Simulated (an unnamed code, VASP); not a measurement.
**SiC (Moissanite) in two plane-wave programs**

Aim: how closely do two programs agree when they are given the same cell, functional and k mesh? The cell is taken from a series of VASP runs on this material, whose earlier steps may have relaxed, scaled or displaced it; both programs get it as it stands.

Program: the unnamed code. Level of theory: plane waves, with VASP 6.6.1 beside it; zone-centre phonons at PBEsol with D3(BJ). Results are calculated unless marked as measured.

**1. The structure**

It takes space group P6_3mc (No. 186, hexagonal). Conventional cell: a = 3.060 Å, b = 3.060 Å, c = 5.021 Å, α = 90.00°, β = 90.00°, γ = 120.00°. Si has 4 C at 1.87 to 1.89 Å nearest. Nearest to C lie 4 Si at 1.87 to 1.89 Å. Farther neighbours are not listed.

**2. The unnamed code: zone-centre phonons, PBEsol with D3(BJ)**

The unnamed code runs on its default PAW (the set named soft_2) files.

Second derivatives magnify differences that forces hide, and they need a tight electronic threshold.

input.yaml reads:

```yaml
crystal:
  lattice:
    - [3.0601711956, 0.0, 0.0]
    - [-1.5300855978, 2.6501859953, 0.0]
    - [0.0, 0.0, 5.0210700615]
  atoms:
    - { symbol: Si, position: [0.6666666667, 0.3333333333, 0.5046006643] }
    - { symbol: Si, position: [0.3333333333, 0.6666666667, 0.0046006643] }
    - { symbol: C, position: [0.6666666667, 0.3333333333, 0.8803993357] }
    - { symbol: C, position: [0.3333333333, 0.6666666667, 0.3803993357] }
hamiltonian:
  xc: pbesol
  pseudopotentials: { kind: paw }
  dispersion: d3bj
kpoints:
  mp_grid: { grid: [12, 12, 6] }
scf:
  occupations: { method: gaussian, width: 0.03 }
phonons:
  method: dfpt
  qpoints: [[0, 0, 0]]
```

The run is started by

```console
> dft run input.yaml --threads 4 --pin off --max-ram 9216MiB --backend cpu --events-out ev --progress --plain --runs-dir out
```

Numbers of over 12 decimals in the logs are rounded to 6 here.

The program printed:

```text
Engine: dft, aarch64-unknown-linux-gnu
Pseudopotentials: kind: paw
Pseudopotential: Si, paw, valence charge 4, recommended cutoff 420 eV (normal), Si.paw
Pseudopotential: C, paw, valence charge 4, recommended cutoff 420 eV (normal), C.paw
Functional definition: PBEsol
  exchange = pbesol_x
  correlation = pbesol_c
Crystal: 4 atoms, lattice volume = 40.721 Å³
Basis set: ecut = 420 eV, 785 PW (Γ), exchange–correlation on 48×48×72 points (8 copies of the dense FFT grid, shifted against one another)
Bands: 12, of which v1, the nominal top of the filled ones, is band 8 counted from 1 (7 counted from 0)
Symmetry: 12 space group operations
k-points: 242 of 864 (irreducible under 2 space group operations, time reversal used)
Non-local potential: Si, projectors of the file, l = 0: 2, l = 1: 2, l = 2: 2
Non-local potential: C, projectors of the file, l = 0: 2, l = 1: 2, l = 2: 1
PAW form: soft (Blöchl's): semilocal exchange-correlation on the pseudo side does not see the compensation charge
PAW frozen core: Si, regenerated for the run's functional, and the local potential with it (the file was generated under x = pbe(κ = 0.804, μ = 0.219515), c = pbe(β = 0.066725))
PAW frozen core: C, regenerated for the run's functional, and the local potential with it (the file was generated under x = pbe(κ = 0.804, μ = 0.219515), c = pbe(β = 0.066725))
PAW one-centre angular grid: Si, 110 points (default); XC on 64 Gauss nodes
PAW one-centre angular grid: C, 110 points (default); XC on 64 Gauss nodes
Initial density: superposition of atomic densities (neutral atoms: chi_scale 0, normalization atom), corrected by the library's trained network
Initial wavefunctions: pseudopotential atomic-orbital guess
Functional: x = pbesol(κ = 0.804, μ = 0.123457), c = pbesol(β = 0.046)
SCF iter   1: F=—  HF=-1738.391898 eV  |F-HF|=—  |Δ(HF+E_count)|=         —  Δρ=8.43e-3  dr2=3.50e-2  ethr=1.77e-3  ⟨swp⟩=5.5  Hψ=19613  notcnv=0
preconditioner: auto → none  [insulator: Δε(μ)=1.980 eV  Ē_g=11.911 eV  σ=0.030 eV  W_gap=1.00  n_scr=2 (ndim 8)  ℏωp=23.3 eV  f_vac=0.000  D(μ)=0.00/eV (n_scr^D=0)  ε∞_Penn≈4.8]
SCF iter   2: F=—  HF=-1738.382113 eV  |F-HF|=—  |Δ(HF+E_count)|=   9.78e-3  Δρ=2.33e-3  dr2=1.72e-3  ethr=2.19e-4  ⟨swp⟩=2.7  Hψ=7473  notcnv=0
SCF iter   3: F=—  HF=-1738.381645 eV  |F-HF|=—  |Δ(HF+E_count)|=   4.68e-4  Δρ=7.67e-4  dr2=1.64e-4  ethr=1.08e-5  ⟨swp⟩=2.1  Hψ=4417  notcnv=0
SCF iter   4: F=—  HF=-1738.381640 eV  |F-HF|=—  |Δ(HF+E_count)|=   4.79e-6  Δρ=1.12e-4  dr2=2.44e-6  ethr=1.02e-6  ⟨swp⟩=2.0  Hψ=4836  notcnv=0
SCF iter   5: F=—  HF=-1738.381643 eV  |F-HF|=—  |Δ(HF+E_count)|=   2.24e-6  Δρ=7.89e-6  dr2=2.30e-8  ethr=1.53e-8  ⟨swp⟩=2.0  Hψ=4804  notcnv=0
SCF iter   6: F=—  HF=-1738.381642 eV  |F-HF|=—  |Δ(HF+E_count)|=   2.84e-7  Δρ=2.28e-6  dr2=1.34e-9  ethr=1.44e-10  ⟨swp⟩=2.8  Hψ=4942  notcnv=0
SCF iter   7: F=—  HF=-1738.381642 eV  |F-HF|=—  |Δ(HF+E_count)|=  3.59e-11  Δρ=3.28e-7  dr2=3.14e-11  ethr=8.36e-12  ⟨swp⟩=2.1  Hψ=4837  notcnv=0
SCF iter   8: F=-1738.381642 eV  HF=-1738.381642 eV  |F-HF|=6.82e-13  |Δ(HF+E_count)|=  6.37e-12  Δρ=1.40e-8  dr2=5.84e-14  ethr=1.00e-12  ⟨swp⟩=5.7  Hψ=12211  notcnv=0
SCF 1 converged in 8 iterations: F = -1738.381642 eV  dr2 = 5.84e-14
  greatest PAW one-centre occupation: 0.645 electrons in one spin orbital (limit 2), on the C atom at site 2 (counted from 0), in its partial waves of l = 0
DFPT response loops at Γ: preconditioner auto → Resta (q_TF=auto, 2.335 Å⁻¹)  ε∞=5.3 (no band partly filled); β = 1.00, the filter's whole step (`scf.mixing.beta` (0.50) is not read by the response loops at its default; to damp them type it under 1.00, their step now; it binds the ground state too); Broyden in place of MSR1
SCF converged after 8 iterations
Free energy (F): -1738.381642 eV
Harris-Foulkes:  -1738.381642 eV  (|F-HF|=6.82e-13)
Internal energy: -1738.381642 eV  (E = F + TS)
E sigma→0 (E₀):  -1738.381642 eV
Fermi energy:    10.819080 eV
--- Per-component energies (eV) ---
  E_band       = 58.802188
  E_kinetic    = 272.415606
  E_local      = -207.421686  (includes V_loc(G=0)·N_el)
  E_nonlocal   = 104.355108
  E_hartree    = 63.677471
  E_xc         = -209.898406
  E_vxc        = -219.141359  (∫ρ·V_xc dr)
  E_paw        = -1188.818532  (= ΣΔE_a)
  E_vpaw       = -18.760452  (= ΣTr[D̂ρ^β])
  E_aug_tail   = 0.000029  (compensation charges beyond the density's cutoff)
  E_ewald      = -571.812416
  E_disp       = -0.984140  (pairwise vdW)
  E_core_change = 0.105322  (= ΣΔE_core)
  E_smearing   = -0.000000  (= −TS)
  E_closure    = 0.000000  (closes the sum)
  Σ components = -1738.381642   (vs F -1738.381642, Δ=0.00e0)
--- Band table (eV; the first three rows and the last of 242) ---
  k-point 0: bands = [... 4 lower, 8.4402, 9.6583, 9.7708, 9.7708, 14.6332, 16.0724, 16.4576, 16.4576]
  k-point 1: bands = [... 4 lower, 8.5169, 8.9162, 9.6670, 9.6670, 14.7588, 16.4985, 16.4985, 16.6045]
  k-point 2: bands = [... 4 lower, 8.7346, 8.7346, 9.3959, 9.3959, 15.1298, 16.4743, 16.6950, 16.6950]
  k-point 241: bands = [... 4 lower, 5.0407, 5.0407, 7.6967, 7.6967, 14.5617, 14.5617, 16.6195, 16.6195]
--- Phonons (Γ-DFPT): 4 representative perturbations + reference, on 242 of 864 k-points (Σ response iterations 12) ---
  k mesh reduced under 2 symmetry operations, with k and −k counted as one. Each operation leaves every solved perturbation unchanged. A smaller set is not used because it would not reduce the number of displacements times k-points to solve
  ASR residual: 2.870e-6 → 0.000e0 eV/Å²; symmetrization residual: 2.732e-6 eV/Å²
  pairwise dispersion correction: d3bj (s6 = 1.0, s8 = 2.9491, a1 = 0.4466, a2_bohr = 6.1742), with the weights of each atom's references fixed at the reference crystal's, and the forces and stress that the weights' published response gives there kept as a pressure on the atom's counted neighbours (hamiltonian.dispersion)
  ASR residual per site (eV/Å²): 6.10e-7 6.10e-7 2.87e-6 2.87e-6
  Γ frequencies (cm⁻¹): 0.00 0.00 0.00 252.63 252.63 599.24 772.38 772.38 774.47 803.95 803.95 840.86
  non-analytic LO–TO correction: not included (Born effective charges unavailable; polar crystals: no LO–TO splitting at Γ)
--- Phonons (arbitrary-q DFPT): 1 explicit q-point ---
  q = [0, 0, 0] (of the zone-centre solve; hermiticity 9.82e-8, symmetrization 5.83e-8): -0.00 -0.00 0.00 252.63 252.63 599.24 772.38 772.38 774.47 803.95 803.95 840.86
  sum rule: each row above includes the acoustic sum rule's correction from the zone centre's row sums; it moved no ω² by more than (0.25 cm⁻¹)²
```

Run time: 14 s. Hardware: 4 threads of Arm Neoverse V1, shared host; peak memory 0.68 GiB.

The column dr2 measures how far the density is from self-consistency, as an energy; F and HF (Harris–Foulkes) agree once it is small.

(Continued in part 2 of 2.)

[Lines on the potential files, build, host, timing and source positions are cut from VASP's logs without a mark.]

[Logs are printed without paths, hosts, clocks, repeated set-up lines and the standing remarks that a program may print on its own settings, such as how far it seeks lower states.]

[Hosts, paths, dates, database ids (printed as entryN), source tags and the programs' standing remarks are cut or masked in the printed files.]
